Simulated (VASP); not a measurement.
# GdIn (P4/mmm) in VASP: single point with LDA

Aim: the single point of GdIn with LDA.

Everything below comes from runs of VASP 6.6.1. Logs are shortened: lines on timing, memory, paths and dates and some standing lists are left out, and cuts for length are marked.

### 1 The cell of the first run

Symmetry: P4/mmm, No. 123, tetragonal system. The conventional cell has a = 3.830 Å, b = 3.830 Å, c = 3.640 Å, α = 90.00°, β = 90.00°, γ = 90.00°. Gd (site symmetry 4/mmm) has 8 In at 3.26 Å and 6 Gd at 3.64 to 3.83 Å within 4.3 Å. Within 4.3 Å of In (site symmetry 4/mmm) lie 8 Gd at 3.26 Å and 6 In at 3.64 to 3.83 Å.

### 2 Single point, LDA, collinear spin, ferromagnetic start

INCAR

```
SYSTEM = GdIn
PREC     = Accurate       ! precision mode
ENCUT    = 520            ! plane-wave cutoff, eV
EDIFF    = 1E-7           ! SCF threshold, eV
ISMEAR   = -1             ! smearing method
SIGMA    = 0.025          ! smearing width, eV
LREAL    = .False.        ! projectors in reciprocal space
LASPH    = .True.         ! aspherical terms in the spheres
NELM     = 150            ! most SCF steps
ALGO     = Normal         ! electronic algorithm
ISIF     = 2              ! what is computed and relaxed
LWAVE    = .False.        ! write WAVECAR
LCHARG   = .False.        ! write CHGCAR
ISPIN    = 2              ! spin polarisation
MAGMOM   = 7 0            ! initial moments
LORBIT   = 11             ! projections on sites
LMAXMIX  = 6              ! l up to which the mixer works
GGA      = CA             ! functional
NBANDS   = 26             ! bands
```

KPOINTS

```
Automatic mesh
0
Gamma
  6 6 6
  0 0 0
```

POSCAR

```
GdIn
1.0
    3.8300000000      0.0000000000      0.0000000000
    0.0000000000      3.8300000000      0.0000000000
    0.0000000000      0.0000000000      3.6400000000
Gd In
1 1
Direct
    0.0000000000      0.0000000000      0.0000000000
    0.5000000000      0.5000000000      0.5000000000
```

Potentials or basis: VASP PAW PBE potentials, release 64 (Gd, In_d).

Launch:

```console
$ cat potpaw_PBE.64/Gd/POTCAR potpaw_PBE.64/In_d/POTCAR > POTCAR
$ mpirun -np 1 vasp_std > vasp.out
```

OUTCAR:

```text
SYSTEM = GdIn
   PREC = Accurate
   ENCUT = 520
   EDIFF = 1E-7
   ISMEAR = -1
   LREAL = .False.
   LASPH = .True.
   NELM = 150
   ISIF = 2
   ISPIN = 2
   LORBIT = 11
   GGA = CA

 ion  position               nearest neighbor table
   1  0.000  0.000  0.000-   2 3.26   2 3.26   2 3.26   2 3.26   2 3.26   2 3.26   2 3.26   2 3.26

   2  0.500  0.500  0.500-   1 3.26   1 3.26   1 3.26   1 3.26   1 3.26   1 3.26   1 3.26   1 3.26

  LATTYP: Found a simple tetragonal cell.
 ALAT       =     3.8300000000
 C/A-ratio  =     0.9503916449

  Lattice vectors:

 A1 = (   3.8300000000,   0.0000000000,   0.0000000000)
 A2 = (   0.0000000000,   3.8300000000,   0.0000000000)
 A3 = (   0.0000000000,   0.0000000000,   3.6400000000)

Analysis of symmetry for initial positions (statically):
=====================================================================
 Subroutine PRICEL returns:
 Original cell was already a primitive cell.

 Routine SETGRP: Setting up the symmetry group for a
 simple tetragonal supercell.

 Subroutine GETGRP returns: Found 16 space group operations
 (whereof 16 operations were pure point group operations)
 out of a pool of 16 trial point group operations.

The static configuration has the point symmetry D_4h.

Analysis of symmetry for dynamics (positions and initial velocities):
=====================================================================
 Subroutine PRICEL returns:
 Original cell was already a primitive cell.

 Routine SETGRP: Setting up the symmetry group for a
 simple tetragonal supercell.

 Subroutine GETGRP returns: Found 16 space group operations
 (whereof 16 operations were pure point group operations)
 out of a pool of 16 trial point group operations.

The dynamic configuration has the point symmetry D_4h.

Analysis of structural, dynamic, and magnetic symmetry:
=====================================================================
 Subroutine PRICEL returns:
 Original cell was already a primitive cell.

 Routine SETGRP: Setting up the symmetry group for a
 simple tetragonal supercell.

 Subroutine GETGRP returns: Found 16 space group operations
 (whereof 16 operations were pure point group operations)
 out of a pool of 16 trial point group operations.

The overall configuration has the point symmetry D_4h.

 Subroutine INISYM returns: Found 16 space group operations
 (whereof 16 operations are pure point group operations),
 and found     1 'primitive' translations

----------------------------------------------------------------------------------------

                                     Primitive cell

  volume of cell :      53.3948

  direct lattice vectors                    reciprocal lattice vectors
     3.830000000  0.000000000  0.000000000     0.261096606  0.000000000  0.000000000
     0.000000000  3.830000000  0.000000000     0.000000000  0.261096606  0.000000000
     0.000000000  0.000000000  3.640000000     0.000000000  0.000000000  0.274725275

  length of vectors
     3.830000000  3.830000000  3.640000000     0.261096606  0.261096606  0.274725275

  position of ions in fractional coordinates (direct lattice)
     0.000000000  0.000000000  0.000000000
     0.500000000  0.500000000  0.500000000

  ion indices of the primitive-cell ions
   primitive index   ion index
                 1           1
                 2           2

----------------------------------------------------------------------------------------

 KPOINTS: Automatic mesh

Automatic generation of k-mesh.
 Grid dimensions read from file:
 generate k-points for:    6    6    6

 Generating k-lattice:

  Cartesian coordinates                     Fractional coordinates (reciprocal lattice)
     0.043516101  0.000000000  0.000000000     0.166666667  0.000000000  0.000000000
     0.000000000  0.043516101  0.000000000     0.000000000  0.166666667  0.000000000
     0.000000000  0.000000000  0.045787546     0.000000000  0.000000000  0.166666667

  Length of vectors
     0.043516101  0.043516101  0.045787546

  Shift w.r.t. Gamma in fractional coordinates (k-lattice)
     0.000000000  0.000000000  0.000000000

 Subroutine IBZKPT returns following result:
 ===========================================

 Found     40 irreducible k-points:

 Following reciprocal coordinates:
            Coordinates               Weight
  0.000000  0.000000  0.000000      1.000000
  0.166667  0.000000  0.000000      4.000000
  0.333333  0.000000  0.000000      4.000000
  0.500000  0.000000  0.000000      2.000000
  0.166667  0.166667  0.000000      4.000000
  0.333333  0.166667  0.000000      8.000000
[... 16 lines left out ...]
  0.333333  0.000000  0.333333      8.000000
  0.500000  0.000000  0.333333      4.000000
 [... further k-points ...]
   k-points           NKPTS =     40   k-points in BZ     NKDIM =     40   number of bands    NBANDS=     26
   number of dos      NEDOS =    301   number of ions     NIONS =      2
   total plane-waves  NPLWV =  21952
   dimension x,y,z NGX =    28 NGY =   28 NGZ =   28
   dimension x,y,z NGXF=    56 NGYF=   56 NGZF=   56
   ions per type =               1   1
   NGX,Y,Z   is equivalent  to a cutoff of  12.15, 12.15, 12.79 a.u.
   NGXF,Y,Z  is equivalent  to a cutoff of  24.31, 24.31, 25.58 a.u.
 SYSTEM =  GdIn
   PREC   = accura    normal or accurate (medium, high low for compatibility)
   ISTART =      0    job   : 0-new  1-cont  2-samecut
   ICHARG =      2    charge: 1-file 2-atom 10-const
   ISPIN  =      2    spin polarized calculation?
   LNONCOLLINEAR =      F non collinear calculations
   LSORBIT =      F    spin-orbit coupling
   LASPH  =      T    aspherical Exc in radial PAW
   ENCUT  =  520.0 eV  38.22 Ry    6.18 a.u.   7.12  7.12  6.77*2*pi/ulx,y,z
   NELM   =    150;   NELMIN=  2; NELMDL= -5     # of ELM steps
   EDIFF  = 0.1E-06   stopping-criterion for ELM
   LREAL  =      F    real-space projection
   EDIFFG = 0.1E-05   stopping-criterion for IOM
   NSW    =      0    number of steps for IOM
   IBRION =     -1    ionic relax: 0-MD 1-quasi-New 2-CG
   NFREE  =      0    steps in history (QN), initial steepest desc. (CG)
   ISIF   =      2    stress and relaxation
   ISYM   =      2    0-nonsym 1-usesym 2-fastsym
   POTIM  = 0.5000    time-step for ionic-motion
   TEBEG  =    0.0;   TEEND  =   0.0 temperature during run
   PSTRESS=    0.0 pullay stress
   NELECT =      31.0000    total number of electrons
   NUPDOWN=      -1.0000    fix difference up-down
   EMIN   =  10.00;   EMAX   =-10.00  energy-range for DOS
   EFERMI =   0.00;   METHOD = LEGACY
   ISMEAR =    -1;   SIGMA  =   0.03  broadening in eV -4-tet -1-fermi 0-gaus
   EFERMI_NEDOS =   21; number of points for ismear=-14 and -15
   IALGO  =     38    algorithm
   IMIX   =      4    mixing-type and parameters
     AMIX     =   0.40;   BMIX     =  1.00
     AMIX_MAG =   1.60;   BMIX_MAG =  1.00
  volume/ion in A,a.u.               =      26.70       180.16
  Fermi-wavevector in a.u.,A,eV,Ry     =   1.365722  2.580841 25.377553  1.865198
  Thomas-Fermi vector in A             =   2.491926
   LORBIT       =     11    0 simple, 1 ext, 2 COOP (PROOUT), +10 PAW based schemes
   GGA     = CA    functional components
   LHFCALC =     F    Hartree Fock is set to
   AEXX    =    0.0000 exact exchange contribution
   IVDW    =     0    specifies the selected vdW correction
   LEPSILON=     F    determine dielectric tensor
   LRPA    =     F    only Hartree local field effects (RPA)
 spin polarized calculation
  energy-cutoff  :      520.00
  volume of cell :       53.39
 maximum number of plane-waves:      1460
   NGX = 15   NGY = 15   NGZ = 13

 number of electron      30.9999993 magnetization       7.0412432

 Free energy of the ion-electron system (eV)
  ---------------------------------------------------
  ext. energy  EPLUGINS =         0.00000000
  ---------------------------------------------------
  free energy    TOTEN  =       -16.03001096 eV

  energy without entropy =      -16.02737181  energy(sigma->0) =      -16.02869139

 E-fermi :   5.4594     XC(G=0): -10.8617

 val. band max:        5.4523587658   @ k =   0.5000   0.1667   0.0000
 cond. band min:       5.4762235855   @ k =   0.1667   0.1667   0.1667
 fundamental gap:      0.0238648197
 Fermi energy:         5.4593946964

 spin component 1

 k-point     1 :       0.0000    0.0000    0.0000
  band No.  band energies     occupation
      1     -39.3069      1.00000
      2     -16.8310      1.00000
      3     -16.8310      1.00000
      4     -16.7724      1.00000
      5      -8.7615      1.00000
      6      -8.7249      1.00000
[... 18 lines left out ...]
     25       9.3964      0.00000
     26      11.9671      0.00000
[... 644 lines left out ...]
      4     -16.7832      1.00000
      5      -8.7375      1.00000
      6      -8.6968      1.00000
[... 18 lines left out ...]
     25      11.4221      0.00000
     26      11.8011      0.00000

 [... further k-points ...]

 spin component 2

 k-point     1 :       0.0000    0.0000    0.0000
  band No.  band energies     occupation
      1     -36.4711      1.00000
      2     -14.7352      1.00000
      3     -14.7352      1.00000
      4     -14.6488      1.00000
      5      -8.7684      1.00000
      6      -8.7330      1.00000
[... 18 lines left out ...]
     25      10.1602      0.00000
     26      12.4488      0.00000
[... 644 lines left out ...]
      4     -14.6740      1.00000
      5      -8.7401      1.00000
      6      -8.7032      1.00000
[... 18 lines left out ...]
     25      12.1361      0.00000
     26      12.1710      0.00000

 [... further k-points ...]
[... 5 lines left out ...]
  --------------------------------------------------------------------------------------
  -------------------------------------------------------------------------------------
  Total       -1.0116557     -1.0116557     -1.0170722      0.0000000      0.0000000      0.0000000
  in kB      -30.3559875    -30.3559875    -30.5185162      0.0000000      0.0000000      0.0000000
  external PRESSURE =     -30.4101637 kB  Pullay stress =       0.0000000 kB

 VOLUME and BASIS-vectors are now :
 -----------------------------------------------------------------------------
  energy-cutoff  :      520.00
  volume of cell :       53.39
      direct lattice vectors                 reciprocal lattice vectors
     3.830000000  0.000000000  0.000000000     0.261096606  0.000000000  0.000000000
     0.000000000  3.830000000  0.000000000     0.000000000  0.261096606  0.000000000
     0.000000000  0.000000000  3.640000000     0.000000000  0.000000000  0.274725275

 POSITION                                       TOTAL-FORCE (eV/Angst)
 -----------------------------------------------------------------------------------
      0.00000      0.00000      0.00000         0.000000      0.000000      0.000000
      1.91500      1.91500      1.82000         0.000000      0.000000      0.000000
 -----------------------------------------------------------------------------------
    total drift:                                0.000000      0.000000      0.000000

  FREE ENERGIE OF THE ION-ELECTRON SYSTEM (eV)
  ---------------------------------------------------
  free  energy   TOTEN  =       -16.0300109646 eV

  energy  without entropy=      -16.0273718119  energy(sigma->0) =      -16.02869139

 total charge

# of ion       s       p       d       f       tot
--------------------------------------------------
    1        2.033   5.561   0.537   7.074  15.205
    2        0.940   0.750   9.832   0.000  11.522
--------------------------------------------------
tot          2.973   6.311  10.369   7.074  26.727

 magnetization (x)

# of ion       s       p       d       f       tot
--------------------------------------------------
    1       -0.001  -0.055   0.123   6.704   6.771
    2       -0.019  -0.018   0.003   0.000  -0.034
--------------------------------------------------
tot         -0.020  -0.073   0.126   6.704   6.737
```

Wall time 3.5 min (1 thread of Oxide Virtual Turin-like, shared host); peak memory 0.2 GiB.

What came out:

```
Free energy                                           : -16.0300 eV
Pressure                                              : -3.0 GPa
Net moment                                            : 7.04 μB per cell
Site moments                                          : Gd +6.77; In -0.03 μB
Valence electrons inside the program's atomic spheres : Gd 15.21; In 11.52
```

Levels at points of the mesh, in eV from the Fermi level:
Spin up:
```tsv
k point	band 17	band 18	band 19	band 20	band 21	band 22
(0.00, 0.00, 0.00)	-4.28	-0.55	-0.52	2.99	2.99	3.40
(0.50, 0.00, 0.00)	-4.28	-4.11	-0.17	0.28	1.01	3.78
(0.50, 0.50, 0.00)	-4.29	-1.14	-1.14	-0.70	2.46	2.46
(0.00, 0.00, 0.50)	-4.29	-4.01	0.04	0.33	0.33	3.51
(0.50, 0.00, 0.50)	-4.29	-1.14	-0.85	-0.41	1.89	2.12
(0.50, 0.50, 0.50)	-2.59	-2.59	-2.59	-2.29	4.36	4.36
```
Spin down:
| k point | band 8 | band 9 | band 10 | band 11 | band 12 | band 13 | band 14 | band 15 | band 16 | band 17 |
| --- | --- | --- | --- | --- | --- | --- | --- | --- | --- | --- |
| (0.00, 0.00, 0.00) | -14.12 | -14.12 | -7.84 | 0.06 | 0.11 | 0.30 | 0.30 | 0.37 | 0.39 | 0.39 |
| (0.50, 0.00, 0.00) | -14.11 | -14.07 | -5.45 | -3.81 | 0.31 | 0.37 | 0.41 | 0.44 | 0.46 | 0.53 |
| (0.50, 0.50, 0.00) | -14.15 | -14.01 | -5.41 | -1.02 | -1.02 | -0.06 | 0.35 | 0.37 | 0.37 | 0.52 |
| (0.00, 0.00, 0.50) | -14.12 | -14.05 | -5.09 | -3.73 | 0.31 | 0.37 | 0.43 | 0.43 | 0.45 | 0.54 |
| (0.50, 0.00, 0.50) | -14.12 | -13.99 | -5.09 | -1.08 | -0.79 | 0.16 | 0.30 | 0.38 | 0.39 | 0.52 |
| (0.50, 0.50, 0.50) | -14.00 | -13.99 | -2.80 | -2.34 | -2.32 | -2.32 | 0.39 | 0.41 | 0.41 | 0.49 |

Caveat: the cell stands under tension; the PAW data sets were made with another functional, which shifts forces and pressure a little; spin-orbit coupling is left out, which moves the levels of the heavy elements; semilocal functionals describe open f shells poorly, which spoils levels, moments and volumes. The state reached can hang on the start; a lower one may exist.
